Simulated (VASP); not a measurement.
# GeTe2Pb (P4/mmm) in VASP: further runs, part 2 of 2

VASP 6.6.1. Earlier steps stand in the parts before.

### 3 Single point, PBEsol+D3(BJ)

This run uses another cell than the first one, of 31.74 Å³/atom.

The input, INCAR:

```
SYSTEM = GeTe2Pb
PREC     = Accurate       ! precision mode
ENCUT    = 500            ! plane-wave cutoff, eV
EDIFF    = 1E-6           ! SCF threshold, eV
ISMEAR   = 0              ! smearing method
SIGMA    = 0.02           ! smearing width, eV
LREAL    = .False.        ! projectors in reciprocal space
LASPH    = .True.         ! aspherical terms in the spheres
NELM     = 120            ! most SCF steps
ALGO     = Normal         ! electronic algorithm
ISIF     = 2              ! what is computed and relaxed
LWAVE    = .False.        ! write WAVECAR
LCHARG   = .False.        ! write CHGCAR
GGA      = PS             ! functional
IVDW     = 12             ! dispersion correction
NBANDS   = 28             ! bands
GGA_COMPAT= .False.
```

The input, KPOINTS:

```
Automatic mesh
0
Gamma
  4 4 4
  0 0 0
```

The input, POSCAR:

```
GeTe2Pb
1.0
    4.4816100000      0.0000000000      0.0000000000
    0.0000000000      4.4816100000      0.0000000000
    0.0000000000      0.0000000000      6.3208201333
Ge Te Pb
1 2 1
Direct
    0.0000000000      0.0000000000      0.0000000000
    0.0000000000      0.0000000000      0.5000000000
    0.5000000000      0.5000000000      0.0000000000
    0.5000000000      0.5000000000      0.5000000000
```

Potentials or basis: VASP PAW PBE potentials, release 64 (Ge_d, Te, Pb_d).

Command:

```
$ cat potpaw_PBE.64/Ge_d/POTCAR potpaw_PBE.64/Te/POTCAR potpaw_PBE.64/Pb_d/POTCAR > POTCAR
$ mpirun -np 1 vasp_std > vasp.out
```

OUTCAR:

```text
SYSTEM = GeTe2Pb
   PREC = Accurate
   ENCUT = 500
   EDIFF = 1E-6
   ISMEAR = 0
   LREAL = .False.
   LASPH = .True.
   NELM = 120
   ISIF = 2
   GGA = PS
   IVDW = 12
 IVDW          = 12

 ion  position               nearest neighbor table
   1  0.000  0.000  0.000-   2 3.16   2 3.16   3 3.17   3 3.17   3 3.17   3 3.17
   2  0.000  0.000  0.500-   1 3.16   1 3.16   4 3.17   4 3.17   4 3.17   4 3.17
   3  0.500  0.500  0.000-   4 3.16   4 3.16   1 3.17   1 3.17   1 3.17   1 3.17
   4  0.500  0.500  0.500-   3 3.16   3 3.16   2 3.17   2 3.17   2 3.17   2 3.17

  LATTYP: Found a simple tetragonal cell.
 ALAT       =     4.4816100000
 C/A-ratio  =     1.4103904921

  Lattice vectors:

 A1 = (   4.4816100000,   0.0000000000,   0.0000000000)
 A2 = (   0.0000000000,   4.4816100000,   0.0000000000)
 A3 = (   0.0000000000,   0.0000000000,   6.3208201333)

Analysis of symmetry for initial positions (statically):
=====================================================================
 Subroutine PRICEL returns:
 Original cell was already a primitive cell.

 Routine SETGRP: Setting up the symmetry group for a
 simple tetragonal supercell.

 Subroutine GETGRP returns: Found 16 space group operations
 (whereof 16 operations were pure point group operations)
 out of a pool of 16 trial point group operations.

The static configuration has the point symmetry D_4h.

Analysis of symmetry for dynamics (positions and initial velocities):
=====================================================================
 Subroutine PRICEL returns:
 Original cell was already a primitive cell.

 Routine SETGRP: Setting up the symmetry group for a
 simple tetragonal supercell.

 Subroutine GETGRP returns: Found 16 space group operations
 (whereof 16 operations were pure point group operations)
 out of a pool of 16 trial point group operations.

The dynamic configuration has the point symmetry D_4h.

 Subroutine INISYM returns: Found 16 space group operations
 (whereof 16 operations are pure point group operations),
 and found     1 'primitive' translations

----------------------------------------------------------------------------------------

                                     Primitive cell

  volume of cell :     126.9526

  direct lattice vectors                    reciprocal lattice vectors
     4.481610000  0.000000000  0.000000000     0.223134097  0.000000000  0.000000000
     0.000000000  4.481610000  0.000000000     0.000000000  0.223134097  0.000000000
     0.000000000  0.000000000  6.320820133     0.000000000  0.000000000  0.158207318

  length of vectors
     4.481610000  4.481610000  6.320820133     0.223134097  0.223134097  0.158207318

  position of ions in fractional coordinates (direct lattice)
     0.000000000  0.000000000  0.000000000
     0.000000000  0.000000000  0.500000000
     0.500000000  0.500000000  0.000000000
     0.500000000  0.500000000  0.500000000

  ion indices of the primitive-cell ions
   primitive index   ion index
                 1           1
                 2           2
                 3           3
                 4           4

----------------------------------------------------------------------------------------

 KPOINTS: Automatic mesh

Automatic generation of k-mesh.
 Grid dimensions read from file:
 generate k-points for:    4    4    4

 Generating k-lattice:

  Cartesian coordinates                     Fractional coordinates (reciprocal lattice)
     0.055783524  0.000000000  0.000000000     0.250000000  0.000000000  0.000000000
     0.000000000  0.055783524  0.000000000     0.000000000  0.250000000  0.000000000
     0.000000000  0.000000000  0.039551829     0.000000000  0.000000000  0.250000000

  Length of vectors
     0.055783524  0.055783524  0.039551829

  Shift w.r.t. Gamma in fractional coordinates (k-lattice)
     0.000000000  0.000000000  0.000000000

 Subroutine IBZKPT returns following result:
 ===========================================

 Found     18 irreducible k-points:

 Following reciprocal coordinates:
            Coordinates               Weight
  0.000000  0.000000  0.000000      1.000000
  0.250000  0.000000  0.000000      4.000000
  0.500000  0.000000  0.000000      2.000000
  0.250000  0.250000  0.000000      4.000000
  0.500000  0.250000  0.000000      4.000000
  0.500000  0.500000  0.000000      1.000000
[... 10 lines left out ...]
  0.500000  0.250000  0.500000      4.000000
  0.500000  0.500000  0.500000      1.000000
   k-points           NKPTS =     18   k-points in BZ     NKDIM =     18   number of bands    NBANDS=     28
   number of dos      NEDOS =    301   number of ions     NIONS =      4
   total plane-waves  NPLWV =  62208
   dimension x,y,z NGX =    36 NGY =   36 NGZ =   48
   dimension x,y,z NGXF=    72 NGYF=   72 NGZF=   96
   ions per type =               1   2   1
   NGX,Y,Z   is equivalent  to a cutoff of  13.35, 13.35, 12.62 a.u.
   NGXF,Y,Z  is equivalent  to a cutoff of  26.71, 26.71, 25.25 a.u.
 SYSTEM =  GeTe2Pb
   PREC   = accura    normal or accurate (medium, high low for compatibility)
   ISTART =      0    job   : 0-new  1-cont  2-samecut
   ICHARG =      2    charge: 1-file 2-atom 10-const
   ISPIN  =      1    spin polarized calculation?
   LNONCOLLINEAR =      F non collinear calculations
   LSORBIT =      F    spin-orbit coupling
   LASPH  =      T    aspherical Exc in radial PAW
   ENCUT  =  500.0 eV  36.75 Ry    6.06 a.u.   8.17  8.17 11.52*2*pi/ulx,y,z
   NELM   =    120;   NELMIN=  2; NELMDL= -5     # of ELM steps
   EDIFF  = 0.1E-05   stopping-criterion for ELM
   LREAL  =      F    real-space projection
[... 7 lines left out ...]
   TEBEG  =    0.0;   TEEND  =   0.0 temperature during run
   PSTRESS=    0.0 pullay stress
   NELECT =      40.0000    total number of electrons
   NUPDOWN=      -1.0000    fix difference up-down
   EMIN   =  10.00;   EMAX   =-10.00  energy-range for DOS
   EFERMI =   0.00;   METHOD = LEGACY
   ISMEAR =     0;   SIGMA  =   0.02  broadening in eV -4-tet -1-fermi 0-gaus
   EFERMI_NEDOS =   21; number of points for ismear=-14 and -15
   IALGO  =     38    algorithm
   IMIX   =      4    mixing-type and parameters
     AMIX     =   0.40;   BMIX     =  1.00
     AMIX_MAG =   1.60;   BMIX_MAG =  1.00
  volume/ion in A,a.u.               =      31.74       214.18
  Fermi-wavevector in a.u.,A,eV,Ry     =   1.113989  2.105134 16.884448  1.240972
  Thomas-Fermi vector in A             =   2.250580
   LORBIT       =      0    0 simple, 1 ext, 2 COOP (PROOUT), +10 PAW based schemes
   GGA     = PS    functional components
   LHFCALC =     F    Hartree Fock is set to
   AEXX    =    0.0000 exact exchange contribution
   IVDW    =    12    specifies the selected vdW correction
   LEPSILON=     F    determine dielectric tensor
   LRPA    =     F    only Hartree local field effects (RPA)
 non-spin polarized calculation
 Gauss-broadening in eV      SIGMA  =   0.02
  energy-cutoff  :      500.00
  volume of cell :      126.95
 maximum number of plane-waves:      3252
 NGX is ok and might be reduce to    36
   NGX = 17   NGY = 17   NGZ = 23

 number of electron      39.9999991 magnetization

 Free energy of the ion-electron system (eV)
  ---------------------------------------------------
  ext. energy  EPLUGINS =         0.00000000
  ---------------------------------------------------
  free energy    TOTEN  =       -16.53955100 eV

  energy without entropy =      -16.53955100  energy(sigma->0) =      -16.53955100

 E-fermi :   5.3964     XC(G=0):  -9.4993

 val. band max:        5.2758959935   @ k =   0.5000   0.0000   0.5000
 cond. band min:       5.5215604603   @ k =   0.5000   0.0000   0.5000
 fundamental gap:      0.2456644667
 Fermi energy:         5.3964396939

 k-point     1 :       0.0000    0.0000    0.0000
  band No.  band energies     occupation
      1     -19.7585      2.00000
      2     -19.7558      2.00000
      3     -19.7554      2.00000
      4     -19.7554      2.00000
      5     -19.7552      2.00000
      6     -11.5662      2.00000
[... 20 lines left out ...]
     27      10.7833      0.00000
     28      10.7886      0.00000
[... 497 lines left out ...]
 k-point    18 :       0.5000    0.5000    0.5000
  band No.  band energies     occupation
      1     -19.7575      2.00000
      2     -19.7574      2.00000
      3     -19.7557      2.00000
      4     -19.7557      2.00000
      5     -19.7534      2.00000
      6     -11.5847      2.00000
[... 20 lines left out ...]
     27      11.2331      0.00000
     28      11.2331      0.00000

------------------------ aborting loop because EDIFF is reached ----------------------------------------

 Edisp (eV)   -1.54059

 E8    (eV) :    -1.0642

  FORCE on cell =-STRESS in cart. coord.  units (eV):
  Direction    XX          YY          ZZ          XY          YZ          ZX
  --------------------------------------------------------------------------------------
  -------------------------------------------------------------------------------------
  Total      -2.79832    -2.79832    -2.62052     0.00000    -0.00000     0.00000
  in kB     -35.31557   -35.31557   -33.07171     0.00000    -0.00000     0.00000
  external pressure =      -34.57 kB  Pullay stress =        0.00 kB

 VOLUME and BASIS-vectors are now :
 -----------------------------------------------------------------------------
  energy-cutoff  :      500.00
  volume of cell :      126.95
      direct lattice vectors                 reciprocal lattice vectors
     4.481610000  0.000000000  0.000000000     0.223134097  0.000000000  0.000000000
     0.000000000  4.481610000  0.000000000     0.000000000  0.223134097  0.000000000
     0.000000000  0.000000000  6.320820133     0.000000000  0.000000000  0.158207318

 POSITION                                       TOTAL-FORCE (eV/Angst)
 -----------------------------------------------------------------------------------
      0.00000      0.00000      0.00000         0.000000      0.000000      0.000000
      0.00000      0.00000      3.16041         0.000000      0.000000      0.000000
      2.24080      2.24080      0.00000         0.000000      0.000000      0.000000
      2.24080      2.24080      3.16041         0.000000      0.000000      0.000000
 -----------------------------------------------------------------------------------
    total drift:                                0.000000      0.000000      0.000000

  FREE ENERGIE OF THE ION-ELECTRON SYSTEM (eV)
  ---------------------------------------------------
  free  energy   TOTEN  =       -18.0801366962 eV

  energy  without entropy=      -18.0801366962  energy(sigma->0) =      -18.08013670
```

It took 41 s on 1 thread of Intel Xeon 8481C, shared host; peak memory 0.28 GiB.

Results:

| Item | Value |
| --- | --- |
| Free energy | -18.0801 eV |
| Pressure | -3.5 GPa |
| Band gap on the k mesh | 0.25 eV |
| Dispersion energy per atom | -0.385 eV |

Stress tensor (GPa, compression positive):
```
-3.53  0.00  0.00
 0.00 -3.53  0.00
 0.00  0.00 -3.31
```

Caveat: the cell stands under tension; the PAW data sets were made with another functional, which shifts forces and pressure a little; spin-orbit coupling is left out, which moves the levels of the heavy elements.
